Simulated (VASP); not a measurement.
# BiPb3 (Pm-3m) in VASP: a series of runs

One crystal, BiPb3, is run at these levels: PBE; tasks: single point.

Program: VASP 6.6.1. These are calculated values, not measurements. Logs are shortened: lines on timing, memory, paths and dates and some standing lists are left out, and cuts for length are marked.

### Step 1. The cell of the first run

The structure is cubic, space group Pm-3m (No. 221). Conventional cell: a = 4.901 Å, b = 4.901 Å, c = 4.901 Å, α = 90.00°, β = 90.00°, γ = 90.00°. Pb (site symmetry 4/mmm) is surrounded by 8 Pb at 3.47 Å and 4 Bi at 3.47 Å. Around Bi (site symmetry m-3m) lie 12 Pb at 3.47 Å.

The cell comes from a database or a generator and needn't be the stable form of this composition.

### Step 2. Single point, PBE (Sn replaced by Pb, lengths x 1.022, strained and moved within the space group)

The input, INCAR:

```
PREC = Accurate
ENCUT = 520
EDIFF = 1E-7
ISMEAR = 0
SIGMA = 0.1
LREAL = False
LASPH = True
NELM = 100
ALGO = Normal
ISIF = 2
LWAVE = False
LCHARG = False
GGA = PE
NBANDS = 36
```

The input, KPOINTS:

```
regular mesh
0
Gamma
  4 4 4
```

The input, POSCAR:

```
BiPb3
1.0
    4.9006199467      0.0000000000      0.0000000000
    0.0000000000      4.9006199467      0.0000000000
    0.0000000000      0.0000000000      4.9006199467
Pb Bi
3 1
Direct
    0.0000000000      0.5000000000      0.5000000000
    0.5000000000      0.0000000000      0.5000000000
    0.5000000000      0.5000000000      0.0000000000
    0.0000000000      0.0000000000      0.0000000000
```

Potentials or basis: VASP PAW PBE potentials, release 64 (Pb_d, Bi_d).

Launch:

```bash
$ cat potpaw_PBE.64/Pb_d/POTCAR potpaw_PBE.64/Bi_d/POTCAR > POTCAR
$ mpirun -np 1 vasp_std > vasp.out
```

OUTCAR:

```text
PREC = Accurate
   ENCUT = 520
   EDIFF = 1E-7
   ISMEAR = 0
   LREAL = False
   LASPH = True
   NELM = 100
   ISIF = 2
   GGA = PE

 ion  position               nearest neighbor table
   1  0.000  0.500  0.500-   2 3.47   3 3.47   4 3.47   3 3.47   4 3.47   2 3.47   4 3.47   4 3.47
                             2 3.47   3 3.47   3 3.47   2 3.47
   2  0.500  0.000  0.500-   1 3.47   3 3.47   4 3.47   3 3.47   4 3.47   1 3.47   3 3.47   3 3.47
                             1 3.47   4 3.47   4 3.47   1 3.47
   3  0.500  0.500  0.000-   1 3.47   2 3.47   4 3.47   1 3.47   2 3.47   2 3.47   4 3.47   2 3.47
                             1 3.47   4 3.47   1 3.47   4 3.47
   4  0.000  0.000  0.000-   1 3.47   2 3.47   3 3.47   1 3.47   2 3.47   1 3.47   3 3.47   1 3.47
                             2 3.47   3 3.47   2 3.47   3 3.47

  LATTYP: Found a simple cubic cell.
 ALAT       =     4.9006199467

  Lattice vectors:

 A1 = (   4.9006199467,   0.0000000000,   0.0000000000)
 A2 = (   0.0000000000,   4.9006199467,   0.0000000000)
 A3 = (   0.0000000000,   0.0000000000,   4.9006199467)

Analysis of symmetry for initial positions (statically):
=====================================================================
 Subroutine PRICEL returns:
 Original cell was already a primitive cell.

 Routine SETGRP: Setting up the symmetry group for a
 simple cubic supercell.

 Subroutine GETGRP returns: Found 48 space group operations
[... 9 lines left out ...]

 Routine SETGRP: Setting up the symmetry group for a
 simple cubic supercell.

 Subroutine GETGRP returns: Found 48 space group operations
[... 11 lines left out ...]
                                     Primitive cell

  volume of cell :     117.6937

  direct lattice vectors                    reciprocal lattice vectors
     4.900619947  0.000000000  0.000000000     0.204055816  0.000000000  0.000000000
     0.000000000  4.900619947  0.000000000     0.000000000  0.204055816  0.000000000
     0.000000000  0.000000000  4.900619947     0.000000000  0.000000000  0.204055816

  length of vectors
     4.900619947  4.900619947  4.900619947     0.204055816  0.204055816  0.204055816

  position of ions in fractional coordinates (direct lattice)
     0.000000000  0.500000000  0.500000000
     0.500000000  0.000000000  0.500000000
     0.500000000  0.500000000  0.000000000
     0.000000000  0.000000000  0.000000000

  ion indices of the primitive-cell ions
   primitive index   ion index
                 1           1
                 2           2
                 3           3
                 4           4

----------------------------------------------------------------------------------------

 KPOINTS: regular mesh

Automatic generation of k-mesh.
 Grid dimensions read from file:
 generate k-points for:    4    4    4

 Generating k-lattice:

  Cartesian coordinates                     Fractional coordinates (reciprocal lattice)
     0.051013954  0.000000000  0.000000000     0.250000000  0.000000000  0.000000000
     0.000000000  0.051013954  0.000000000     0.000000000  0.250000000  0.000000000
     0.000000000  0.000000000  0.051013954     0.000000000  0.000000000  0.250000000

  Length of vectors
     0.051013954  0.051013954  0.051013954

  Shift w.r.t. Gamma in fractional coordinates (k-lattice)
     0.000000000  0.000000000  0.000000000

 Subroutine IBZKPT returns following result:
 ===========================================

 Found     10 irreducible k-points:

 Following reciprocal coordinates:
            Coordinates               Weight
  0.000000  0.000000  0.000000      1.000000
  0.250000  0.000000  0.000000      6.000000
  0.500000  0.000000  0.000000      3.000000
  0.250000  0.250000  0.000000     12.000000
  0.500000  0.250000  0.000000     12.000000
  0.500000  0.500000  0.000000      3.000000
  0.250000  0.250000  0.250000      8.000000
  0.500000  0.250000  0.250000     12.000000
  0.500000  0.500000  0.250000      6.000000
  0.500000  0.500000  0.500000      1.000000
   k-points           NKPTS =     10   k-points in BZ     NKDIM =     10   number of bands    NBANDS=     36
   number of dos      NEDOS =    301   number of ions     NIONS =      4
   total plane-waves  NPLWV =  46656
   dimension x,y,z NGX =    36 NGY =   36 NGZ =   36
   dimension x,y,z NGXF=    72 NGYF=   72 NGZF=   72
   ions per type =               3   1
   NGX,Y,Z   is equivalent  to a cutoff of  12.21, 12.21, 12.21 a.u.
   NGXF,Y,Z  is equivalent  to a cutoff of  24.42, 24.42, 24.42 a.u.
 SYSTEM =  unknown system
   PREC   = accura    normal or accurate (medium, high low for compatibility)
   ISTART =      0    job   : 0-new  1-cont  2-samecut
   ICHARG =      2    charge: 1-file 2-atom 10-const
   ISPIN  =      1    spin polarized calculation?
   LNONCOLLINEAR =      F non collinear calculations
   LSORBIT =      F    spin-orbit coupling
   LASPH  =      T    aspherical Exc in radial PAW
   ENCUT  =  520.0 eV  38.22 Ry    6.18 a.u.   9.11  9.11  9.11*2*pi/ulx,y,z
   NELM   =    100;   NELMIN=  2; NELMDL= -5     # of ELM steps
   EDIFF  = 0.1E-06   stopping-criterion for ELM
   LREAL  =      F    real-space projection
   EDIFFG = 0.1E-05   stopping-criterion for IOM
   NSW    =      0    number of steps for IOM
   IBRION =     -1    ionic relax: 0-MD 1-quasi-New 2-CG
   NFREE  =      0    steps in history (QN), initial steepest desc. (CG)
   ISIF   =      2    stress and relaxation
   ISYM   =      2    0-nonsym 1-usesym 2-fastsym
   POTIM  = 0.5000    time-step for ionic-motion
   TEBEG  =    0.0;   TEEND  =   0.0 temperature during run
   PSTRESS=    0.0 pullay stress
   NELECT =      57.0000    total number of electrons
   NUPDOWN=      -1.0000    fix difference up-down
   EMIN   =  10.00;   EMAX   =-10.00  energy-range for DOS
   EFERMI =   0.00;   METHOD = LEGACY
   ISMEAR =     0;   SIGMA  =   0.10  broadening in eV -4-tet -1-fermi 0-gaus
   EFERMI_NEDOS =   21; number of points for ismear=-14 and -15
   IALGO  =     38    algorithm
   IMIX   =      4    mixing-type and parameters
     AMIX     =   0.40;   BMIX     =  1.00
     AMIX_MAG =   1.60;   BMIX_MAG =  1.00
  volume/ion in A,a.u.               =      29.42       198.56
  Fermi-wavevector in a.u.,A,eV,Ry     =   1.285628  2.429485 22.488255  1.652840
  Thomas-Fermi vector in A             =   2.417751
   LORBIT       =      0    0 simple, 1 ext, 2 COOP (PROOUT), +10 PAW based schemes
   GGA     = PE    functional components
   LHFCALC =     F    Hartree Fock is set to
   AEXX    =    0.0000 exact exchange contribution
   IVDW    =     0    specifies the selected vdW correction
   LEPSILON=     F    determine dielectric tensor
   LRPA    =     F    only Hartree local field effects (RPA)
 non-spin polarized calculation
 Gauss-broadening in eV      SIGMA  =   0.10
  energy-cutoff  :      520.00
  volume of cell :      117.69
 maximum number of plane-waves:      3191
   NGX = 19   NGY = 19   NGZ = 19

 number of electron      56.9999984 magnetization

 Free energy of the ion-electron system (eV)
  ---------------------------------------------------
  ext. energy  EPLUGINS =         0.00000000
  ---------------------------------------------------
  free energy    TOTEN  =       -14.25298356 eV

  energy without entropy =      -14.22686110  energy(sigma->0) =      -14.23992233

 E-fermi :   8.1396     XC(G=0): -10.3854

 val. band max:        8.1393452007   @ k =   0.5000   0.5000   0.0000
 cond. band min:       8.1580187756   @ k =   0.5000   0.2500   0.0000
 fundamental gap:      0.0186735749
 Fermi energy:         8.1395861061

 k-point     1 :       0.0000    0.0000    0.0000
  band No.  band energies     occupation
      1     -14.8448      2.00000
      2     -14.8448      2.00000
      3     -14.8448      2.00000
      4     -14.8424      2.00000
      5     -14.8424      2.00000
      6      -9.3882      2.00000
[... 28 lines left out ...]
     35      13.0300      0.00000
     36      13.0300      0.00000

 k-point     2 :       0.2500    0.0000    0.0000
  band No.  band energies     occupation
      1     -14.8447      2.00000
      2     -14.8442      2.00000
      3     -14.8442      2.00000
      4     -14.8417      2.00000
      5     -14.8397      2.00000
      6      -9.3805      2.00000
[... 28 lines left out ...]
     35      13.6059      0.00000
     36      13.6120      0.00000

 k-point     3 :       0.5000    0.0000    0.0000
  band No.  band energies     occupation
      1     -14.8445      2.00000
      2     -14.8435      2.00000
      3     -14.8435      2.00000
      4     -14.8410      2.00000
      5     -14.8371      2.00000
      6      -9.3724      2.00000
[... 28 lines left out ...]
     35      11.8216      0.00000
     36      11.8216      0.00000

 k-point     4 :       0.2500    0.2500    0.0000
  band No.  band energies     occupation
      1     -14.8447      2.00000
      2     -14.8442      2.00000
      3     -14.8440      2.00000
      4     -14.8403      2.00000
      5     -14.8382      2.00000
      6      -9.3398      2.00000
[... 28 lines left out ...]
     35      12.0052      0.00000
     36      14.1140      0.00000

 k-point     5 :       0.5000    0.2500    0.0000
  band No.  band energies     occupation
      1     -14.8451      2.00000
      2     -14.8440      2.00000
      3     -14.8435      2.00000
      4     -14.8398      2.00000
      5     -14.8360      2.00000
      6      -9.3203      2.00000
[... 28 lines left out ...]
     35      12.5629      0.00000
     36      12.6929      0.00000

 k-point     6 :       0.5000    0.5000    0.0000
  band No.  band energies     occupation
      1     -14.8467      2.00000
      2     -14.8435      2.00000
      3     -14.8435      2.00000
      4     -14.8391      2.00000
      5     -14.8342      2.00000
      6      -9.2809      2.00000
[... 28 lines left out ...]
     35      13.2442      0.00000
     36      13.3676      0.00000

 k-point     7 :       0.2500    0.2500    0.2500
  band No.  band energies     occupation
      1     -14.8447      2.00000
      2     -14.8447      2.00000
      3     -14.8445      2.00000
      4     -14.8380      2.00000
      5     -14.8380      2.00000
      6      -9.3391      2.00000
[... 28 lines left out ...]
     35      13.9860      0.00000
     36      13.9860      0.00000

 k-point     8 :       0.5000    0.2500    0.2500
  band No.  band energies     occupation
      1     -14.8452      2.00000
      2     -14.8451      2.00000
      3     -14.8446      2.00000
      4     -14.8380      2.00000
      5     -14.8358      2.00000
      6      -9.3120      2.00000
[... 28 lines left out ...]
     35      12.1281      0.00000
     36      12.5439      0.00000

 k-point     9 :       0.5000    0.5000    0.2500
  band No.  band energies     occupation
      1     -14.8468      2.00000
      2     -14.8452      2.00000
      3     -14.8452      2.00000
      4     -14.8372      2.00000
      5     -14.8347      2.00000
      6      -9.2886      2.00000
[... 28 lines left out ...]
     35      13.3838      0.00000
     36      13.4588      0.00000

 k-point    10 :       0.5000    0.5000    0.5000
  band No.  band energies     occupation
      1     -14.8469      2.00000
      2     -14.8469      2.00000
      3     -14.8469      2.00000
      4     -14.8352      2.00000
      5     -14.8352      2.00000
      6      -9.3263      2.00000
[... 28 lines left out ...]
     35      13.5580      0.00000
     36      13.5580      0.00000

------------------------ aborting loop because EDIFF is reached ----------------------------------------

  FORCE on cell =-STRESS in cart. coord.  units (eV):
  Direction    XX          YY          ZZ          XY          YZ          ZX
  --------------------------------------------------------------------------------------
  -------------------------------------------------------------------------------------
  Total        3.6164789      3.6164789      3.6164789     -0.0000000     -0.0000000      0.0000000
  in kB       49.2315435     49.2315435     49.2315435     -0.0000000     -0.0000000      0.0000000
  external PRESSURE =      49.2315435 kB  Pullay stress =       0.0000000 kB

 VOLUME and BASIS-vectors are now :
 -----------------------------------------------------------------------------
  energy-cutoff  :      520.00
  volume of cell :      117.69
      direct lattice vectors                 reciprocal lattice vectors
     4.900619947  0.000000000  0.000000000     0.204055816  0.000000000  0.000000000
     0.000000000  4.900619947  0.000000000     0.000000000  0.204055816  0.000000000
     0.000000000  0.000000000  4.900619947     0.000000000  0.000000000  0.204055816

 POSITION                                       TOTAL-FORCE (eV/Angst)
 -----------------------------------------------------------------------------------
      0.00000      2.45031      2.45031         0.000000      0.000000      0.000000
      2.45031      0.00000      2.45031         0.000000      0.000000      0.000000
      2.45031      2.45031      0.00000         0.000000      0.000000      0.000000
      0.00000      0.00000      0.00000         0.000000      0.000000      0.000000
 -----------------------------------------------------------------------------------
    total drift:                                0.000000      0.000000      0.000000

  FREE ENERGIE OF THE ION-ELECTRON SYSTEM (eV)
  ---------------------------------------------------
  free  energy   TOTEN  =       -14.2529835604 eV

  energy  without entropy=      -14.2268611016  energy(sigma->0) =      -14.23992233
```

Wall time 37 s (1 thread of Intel Xeon Platinum 8375C at 2.90GHz (Ice Lake), shared host); peak memory 0.22 GiB.

What came out:

* Free energy: -14.2530 eV
* Pressure: 4.9 GPa
* Band gap on the k mesh: none (metal or under the smearing width)

Caveat: spin-orbit coupling is left out, which moves the levels of the heavy elements.

### Step 3. Single point, PBE (Sn replaced by Pb, lengths x 1.022, strained and moved within the space group)

The input, INCAR:

```
SYSTEM = BiPb3
  PREC = Accurate
  ENCUT = 520
  EDIFF = 1E-6
  ISMEAR = 0
  SIGMA = 0.1
  LREAL = .FALSE.
  LASPH = .TRUE.
  NELM = 100
  ALGO = Normal
  ISIF = 2
  LWAVE = .FALSE.
  LCHARG = .FALSE.
  GGA = PE
  NBANDS = 36
```

The input, KPOINTS:

```
regular mesh
0
G
  10 10 10
  0 0 0
```

POSCAR is that of step 2.

Potentials or basis: VASP PAW PBE potentials, release 64 (Pb_d, Bi_d).

Launch:

```bash
$ cat potpaw_PBE.64/Pb_d/POTCAR potpaw_PBE.64/Bi_d/POTCAR > POTCAR
$ mpirun -np 1 vasp_std > vasp.out
```

Run time: 2.3 min. Hardware: 1 thread of Intel Xeon Platinum 8375C at 2.90GHz (Ice Lake), shared host; peak memory 0.33 GiB.

Results (log left out):

```yaml
Free_energy: -14.3905 eV
Pressure: 4.6 GPa
Band_gap_on_the_k_mesh: none (metal or under the smearing width)
```

Levels at points of the mesh, in eV from the Fermi level:
| k point | band 26 | band 27 | band 28 | band 29 | band 30 | band 31 |
| --- | --- | --- | --- | --- | --- | --- |
| (0.00, 0.00, 0.00) | -3.85 | -3.85 | 1.24 | 1.24 | 1.24 | 1.92 |
| (0.50, 0.00, 0.00) | -2.20 | -1.64 | -1.64 | -0.48 | -0.06 | 1.80 |
| (0.50, 0.50, 0.00) | -1.75 | -1.75 | -1.21 | -0.82 | 0.17 | 0.17 |
| (0.50, 0.50, 0.50) | -4.86 | -4.86 | -4.48 | 4.43 | 4.43 | 4.43 |

Caveat: spin-orbit coupling is left out, which moves the levels of the heavy elements.
